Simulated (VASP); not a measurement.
# Na3MoO3F3 (R3) in VASP: single point with r2SCAN

Aim: the single point of Na3MoO3F3 with r2SCAN.

All numbers are computed with VASP 6.6.1; they aren't measurements. Logs are shortened: lines on timing, memory, paths and dates and some standing lists are left out, and cuts for length are marked.

## Step 1: The cell of the first run

Symmetry: R3, No. 146, trigonal system. Conventional cell: a = 5.701 Å, b = 5.701 Å, c = 14.825 Å, α = 90.00°, β = 90.00°, γ = 120.00°. Na (site symmetry 3) has 3 F at 2.35 Å and 3 O at 2.42 Å within 3.1 Å. Within 3.1 Å of Na (site symmetry 3) lie 3 F at 2.31 Å and 3 O at 2.50 Å. Na (site symmetry 3) has 3 F at 2.30 Å and 3 O at 2.52 Å within 3.0 Å. Mo (site symmetry 3) has 3 O at 1.75 Å and 3 F at 2.14 Å within 2.3 Å. O (site symmetry 1) has 1 Mo at 1.75 Å within 2.3 Å. F (site symmetry 1) has 1 Mo at 2.14 Å and 3 Na at 2.30 to 2.35 Å and 2 F at 2.61 Å and 2 O at 2.69 to 2.78 Å within 2.8 Å.

## Step 2: Single point, r2SCAN

The input, POSCAR:

```
Na3MoO3F3
1.0
    2.8503191218      1.6456325106      4.9417649906
   -2.8503191218      1.6456325106      4.9417649906
    0.0000000000     -3.2912650262      4.9417649889
Na Mo O F
3 1 3 3
Direct
    0.2252893617      0.2252893617      0.2252893617
    0.7271947934      0.7271947934      0.7271947934
    0.5083611954      0.5083611954      0.5083611954
    0.0012398278      0.0012398278      0.0012398278
    0.9093396578      0.2502339667      0.6958507892
    0.2502339667      0.6958507892      0.9093396578
    0.6958507892      0.9093396578      0.2502339667
    0.1271336641      0.8286720876      0.3549846664
    0.8286720876      0.3549846664      0.1271336641
    0.3549846664      0.1271336641      0.8286720876
```

The input, INCAR.step1:

```
SYSTEM = Na3MoO3F3
  PREC = Accurate
  ENCUT = 520
  ISMEAR = -1
  SIGMA = 0.02
  LREAL = .False.
  LASPH = .True.
  NELM = 60
  NBANDS = 48
  GGA = PE
  ALGO = Normal
  EDIFF = 1E-4
  LWAVE = .True.
  LCHARG = .False.
```

The input, INCAR.step2:

```
SYSTEM = Na3MoO3F3
  PREC = Accurate
  ENCUT = 520
  EDIFF = 1E-7
  ISMEAR = -1
  SIGMA = 0.02
  LREAL = .False.
  LASPH = .True.
  NELM = 60
  ALGO = Normal
  ISIF = 2
  LWAVE = .False.
  LCHARG = .True.
  METAGGA = R2SCAN
  LMIXTAU = .True.
  LELF = .True.
  LVHAR = .True.
  NBANDS = 48
  ISTART = 1
```

The input, KPOINTS:

```
regular mesh
0
Gamma
  6 6 6
  0 0 0
```

Potentials or basis: VASP PAW PBE potentials, release 64 (Na_pv, Mo_sv, O, F).

Launch:

```
> cat potpaw_PBE.64/Na_pv/POTCAR potpaw_PBE.64/Mo_sv/POTCAR potpaw_PBE.64/O/POTCAR potpaw_PBE.64/F/POTCAR > POTCAR
> cp INCAR.step1 INCAR
> mpirun -np 1 vasp_std > vasp.out
> cp INCAR.step2 INCAR
> mpirun -np 1 vasp_std > vasp.out
```

OUTCAR:

```text
SYSTEM = Na3MoO3F3
   PREC = Accurate
   ENCUT = 520
   EDIFF = 1E-7
   ISMEAR = -1
   LREAL = .False.
   LASPH = .True.
   NELM = 60
   ISIF = 2
   METAGGA = R2SCAN
   ISTART = 1

 ion  position               nearest neighbor table
   1  0.225  0.225  0.225-   9 2.35  10 2.35   8 2.35
   2  0.727  0.727  0.727-  10 2.31   9 2.31   8 2.31
   3  0.508  0.508  0.508-   8 2.30   9 2.30  10 2.30
   4  0.001  0.001  0.001-   6 1.75   5 1.75   7 1.75   9 2.14   8 2.14  10 2.14
   5  0.909  0.250  0.696-   4 1.75
   6  0.250  0.696  0.909-   4 1.75
   7  0.696  0.909  0.250-   4 1.75
   8  0.127  0.829  0.355-   4 2.14   3 2.30   2 2.31   1 2.35
   9  0.829  0.355  0.127-   4 2.14   3 2.30   2 2.31   1 2.35
  10  0.355  0.127  0.829-   4 2.14   3 2.30   2 2.31   1 2.35

  LATTYP: Found a trigonal (rhomboedric) cell.
 ALAT       =     5.9374629833
 COS(alpha) =     0.5390910533

  Lattice vectors:

 A1 = (   2.8503191218,   1.6456325106,   4.9417649906)
 A2 = (  -2.8503191218,   1.6456325106,   4.9417649906)
 A3 = (   0.0000000000,  -3.2912650262,   4.9417649889)

Analysis of symmetry for initial positions (statically):
=====================================================================
 Subroutine PRICEL returns:
 Original cell was already a primitive cell.

 Routine SETGRP: Setting up the symmetry group for a
 trigonal (rhombohedral) supercell.

 Subroutine GETGRP returns: Found  3 space group operations
 (whereof  3 operations were pure point group operations)
 out of a pool of 12 trial point group operations.

The static configuration has the point symmetry C_3 .

Analysis of symmetry for dynamics (positions and initial velocities):
=====================================================================
 Subroutine PRICEL returns:
 Original cell was already a primitive cell.

 Routine SETGRP: Setting up the symmetry group for a
 trigonal (rhombohedral) supercell.

 Subroutine GETGRP returns: Found  3 space group operations
 (whereof  3 operations were pure point group operations)
 out of a pool of 12 trial point group operations.

The dynamic configuration has the point symmetry C_3 .

 Subroutine INISYM returns: Found  3 space group operations
 (whereof  3 operations are pure point group operations),
 and found     1 'primitive' translations

----------------------------------------------------------------------------------------

                                     Primitive cell

  volume of cell :     139.0784

  direct lattice vectors                    reciprocal lattice vectors
     2.850319122  1.645632511  4.941764991     0.175418954  0.101278181  0.067452284
    -2.850319122  1.645632511  4.941764991    -0.175418954  0.101278181  0.067452284
     0.000000000 -3.291265026  4.941764989     0.000000000 -0.202556361  0.067452283

  length of vectors
     5.937462983  5.937462983  5.937462983     0.213492131  0.213492131  0.213492131

  position of ions in fractional coordinates (direct lattice)
     0.225289362  0.225289362  0.225289362
     0.727194793  0.727194793  0.727194793
     0.508361195  0.508361195  0.508361195
     0.001239828  0.001239828  0.001239828
     0.909339658  0.250233967  0.695850789
     0.250233967  0.695850789  0.909339658
     0.695850789  0.909339658  0.250233967
     0.127133664  0.828672088  0.354984666
     0.828672088  0.354984666  0.127133664
     0.354984666  0.127133664  0.828672088

  ion indices of the primitive-cell ions
   primitive index   ion index
                 1           1
                 2           2
                 3           3
                 4           4
                 5           5
                 6           6
                 7           7
                 8           8
                 9           9
                10          10

----------------------------------------------------------------------------------------

 KPOINTS: regular mesh

Automatic generation of k-mesh.
 Grid dimensions read from file:
 generate k-points for:    6    6    6

 Generating k-lattice:

  Cartesian coordinates                     Fractional coordinates (reciprocal lattice)
     0.029236492  0.016879697  0.011242047     0.166666667 -0.000000000  0.000000000
    -0.029236492  0.016879697  0.011242047    -0.000000000  0.166666667  0.000000000
     0.000000000 -0.033759394  0.011242047     0.000000000  0.000000000  0.166666667

  Length of vectors
     0.035582022  0.035582022  0.035582022

  Shift w.r.t. Gamma in fractional coordinates (k-lattice)
     0.000000000  0.000000000  0.000000000

 Subroutine IBZKPT returns following result:
 ===========================================

 Found     40 irreducible k-points:

 Following reciprocal coordinates:
            Coordinates               Weight
  0.000000  0.000000  0.000000      1.000000
  0.166667  0.000000  0.000000      6.000000
  0.333333 -0.000000 -0.000000      6.000000
  0.500000  0.000000  0.000000      3.000000
  0.166667  0.166667  0.000000      6.000000
  0.333333  0.166667 -0.000000      6.000000
[... 16 lines left out ...]
  0.333333  0.333333  0.166667      6.000000
  0.500000  0.333333  0.166667      6.000000
 [... further k-points ...]
   k-points           NKPTS =     40   k-points in BZ     NKDIM =     40   number of bands    NBANDS=     48
   number of dos      NEDOS =    301   number of ions     NIONS =     10
   total plane-waves  NPLWV = 110592
   dimension x,y,z NGX =    48 NGY =   48 NGZ =   48
   dimension x,y,z NGXF=    96 NGYF=   96 NGZF=   96
   ions per type =               3   1   3   3
   NGX,Y,Z   is equivalent  to a cutoff of  13.44, 13.44, 13.44 a.u.
   NGXF,Y,Z  is equivalent  to a cutoff of  26.88, 26.88, 26.88 a.u.
 SYSTEM =  Na3MoO3F3
   PREC   = accura    normal or accurate (medium, high low for compatibility)
   ISTART =      1    job   : 0-new  1-cont  2-samecut
   ICHARG =      0    charge: 1-file 2-atom 10-const
   ISPIN  =      1    spin polarized calculation?
   LNONCOLLINEAR =      F non collinear calculations
   LSORBIT =      F    spin-orbit coupling
   LASPH  =      T    aspherical Exc in radial PAW
   ENCUT  =  520.0 eV  38.22 Ry    6.18 a.u.  11.04 11.04 11.04*2*pi/ulx,y,z
   NELM   =     60;   NELMIN=  2; NELMDL=  0     # of ELM steps
   EDIFF  = 0.1E-06   stopping-criterion for ELM
   LREAL  =      F    real-space projection
   EDIFFG = 0.1E-05   stopping-criterion for IOM
   NSW    =      0    number of steps for IOM
   IBRION =     -1    ionic relax: 0-MD 1-quasi-New 2-CG
   NFREE  =      0    steps in history (QN), initial steepest desc. (CG)
   ISIF   =      2    stress and relaxation
   ISYM   =      2    0-nonsym 1-usesym 2-fastsym
   POTIM  = 0.5000    time-step for ionic-motion
   TEBEG  =    0.0;   TEEND  =   0.0 temperature during run
   PSTRESS=    0.0 pullay stress
   NELECT =      74.0000    total number of electrons
   NUPDOWN=      -1.0000    fix difference up-down
   EMIN   =  10.00;   EMAX   =-10.00  energy-range for DOS
   EFERMI =   0.00;   METHOD = LEGACY
   ISMEAR =    -1;   SIGMA  =   0.02  broadening in eV -4-tet -1-fermi 0-gaus
   EFERMI_NEDOS =   21; number of points for ismear=-14 and -15
   IALGO  =     38    algorithm
   IMIX   =      4    mixing-type and parameters
     AMIX     =   0.40;   BMIX     =  1.00
     AMIX_MAG =   1.60;   BMIX_MAG =  1.00
  volume/ion in A,a.u.               =      13.91        93.85
  Fermi-wavevector in a.u.,A,eV,Ry     =   1.326576  2.506865 23.943590  1.759804
  Thomas-Fermi vector in A             =   2.455953
   LORBIT       =      0    0 simple, 1 ext, 2 COOP (PROOUT), +10 PAW based schemes
   METAGGA = R2SCAN    functional components
   LHFCALC =     F    Hartree Fock is set to
   AEXX    =    0.0000 exact exchange contribution
   IVDW    =     0    specifies the selected vdW correction
   LEPSILON=     F    determine dielectric tensor
   LRPA    =     F    only Hartree local field effects (RPA)
 non-spin polarized calculation
  energy-cutoff  :      520.00
  volume of cell :      139.08
 maximum number of plane-waves:      3792
 NGX is ok and might be reduce to    48
   NGX = 23   NGY = 23   NGZ = 23

 number of electron      74.0000002 magnetization

 Free energy of the ion-electron system (eV)
  ---------------------------------------------------
  ext. energy  EPLUGINS =         0.00000000
  ---------------------------------------------------
  free energy    TOTEN  =       -90.40978650 eV

  energy without entropy =      -90.40978650  energy(sigma->0) =      -90.40978650

 E-fermi :  -0.5272     XC(G=0):  -9.6109

 val. band max:       -1.0168687794   @ k =  -0.3333   0.3333   0.0000
 cond. band min:       3.3651366440   @ k =   0.5000   0.5000   0.5000
 fundamental gap:      4.3820054234
 Fermi energy:        -0.5272027819

 k-point     1 :       0.0000    0.0000    0.0000
  band No.  band energies     occupation
      1     -63.4615      2.00000
      2     -37.0264      2.00000
      3     -37.0264      2.00000
      4     -36.8464      2.00000
      5     -23.0541      2.00000
      6     -22.8383      2.00000
[... 40 lines left out ...]
     47      11.7848      0.00000
     48      12.2428      0.00000

 k-point     2 :       0.1667    0.0000    0.0000
  band No.  band energies     occupation
      1     -63.4615      2.00000
      2     -37.0264      2.00000
      3     -37.0264      2.00000
      4     -36.8464      2.00000
      5     -23.0661      2.00000
      6     -22.8385      2.00000
[... 40 lines left out ...]
     47      11.6284      0.00000
     48      12.0358      0.00000

 k-point     3 :       0.3333   -0.0000   -0.0000
  band No.  band energies     occupation
      1     -63.4615      2.00000
      2     -37.0266      2.00000
      3     -37.0264      2.00000
      4     -36.8464      2.00000
      5     -23.0872      2.00000
      6     -22.8388      2.00000
[... 1060 lines left out ...]
     47      11.5218      0.00000
     48      12.2732      0.00000

 k-point    24 :       0.5000    0.3333    0.1667
  band No.  band energies     occupation
      1     -63.4615      2.00000
      2     -37.0266      2.00000
      3     -37.0265      2.00000
      4     -36.8465      2.00000
      5     -23.0819      2.00000
      6     -22.8357      2.00000
[... 40 lines left out ...]
     47      11.4788      0.00000
     48      12.2722      0.00000

 [... further k-points ...]

------------------------ aborting loop because EDIFF is reached ----------------------------------------

  FORCE on cell =-STRESS in cart. coord.  units (eV):
  Direction    XX          YY          ZZ          XY          YZ          ZX
  --------------------------------------------------------------------------------------
  -------------------------------------------------------------------------------------
  Total       -2.1739770     -2.1739770     -1.8504624     -0.0000011     -0.0000000      0.0000000
  in kB      -25.0441239    -25.0441239    -21.3172498     -0.0000125     -0.0000000      0.0000000
  external PRESSURE =     -23.8018325 kB  Pullay stress =       0.0000000 kB

 VOLUME and BASIS-vectors are now :
 -----------------------------------------------------------------------------
  energy-cutoff  :      520.00
  volume of cell :      139.08
      direct lattice vectors                 reciprocal lattice vectors
     2.850319122  1.645632511  4.941764991     0.175418954  0.101278181  0.067452284
    -2.850319122  1.645632511  4.941764991    -0.175418954  0.101278181  0.067452284
     0.000000000 -3.291265026  4.941764989     0.000000000 -0.202556361  0.067452283

 POSITION                                       TOTAL-FORCE (eV/Angst)
 -----------------------------------------------------------------------------------
      0.00000     -0.00000      3.33998        -0.000000      0.000000     -0.023397
      0.00000     -0.00000     10.78088        -0.000000      0.000000     -0.011111
      0.00000     -0.00000      7.53660        -0.000000     -0.000000      0.017519
      0.00000     -0.00000      0.01838        -0.000000     -0.000000      0.199411
      1.87866     -0.38200      9.16907        -0.117723      0.157775     -0.104055
     -1.27015     -1.43597      9.16907         0.195499      0.023063     -0.104055
     -0.60851      1.81797      9.16907        -0.077776     -0.180838     -0.104055
     -1.99961      0.40456      6.47762         0.030099     -0.044855      0.043248
      1.35016      1.52943      6.47762        -0.053895     -0.003639      0.043248
      0.64945     -1.93399      6.47762         0.023796      0.048494      0.043248
 -----------------------------------------------------------------------------------
    total drift:                                0.000000      0.000000      0.002235

  FREE ENERGIE OF THE ION-ELECTRON SYSTEM (eV)
  ---------------------------------------------------
  free  energy   TOTEN  =       -90.4097864964 eV

  energy  without entropy=      -90.4097864964  energy(sigma->0) =      -90.40978650
```

It took 28 min on 1 thread of Intel Xeon 8481C, shared host; peak memory 0.51 GiB.

What came out:

- Free energy: -90.4098 eV
- Pressure: -2.4 GPa
- Largest force: 0.223 eV/Å
- Band gap on the k mesh: 4.38 eV (least direct gap 4.56 eV)

Forces in eV/Å, atoms in the order of the input:
```
Na   0.000  0.000 -0.023
Na   0.000  0.000 -0.011
Na   0.000  0.000  0.018
Mo   0.000  0.000  0.199
O   -0.118  0.158 -0.104
O    0.195  0.023 -0.104
O   -0.078 -0.181 -0.104
F    0.030 -0.045  0.043
F   -0.054 -0.004  0.043
F    0.024  0.048  0.043
```

Caveat: the PAW data sets were made with another functional, which shifts forces and pressure a little.
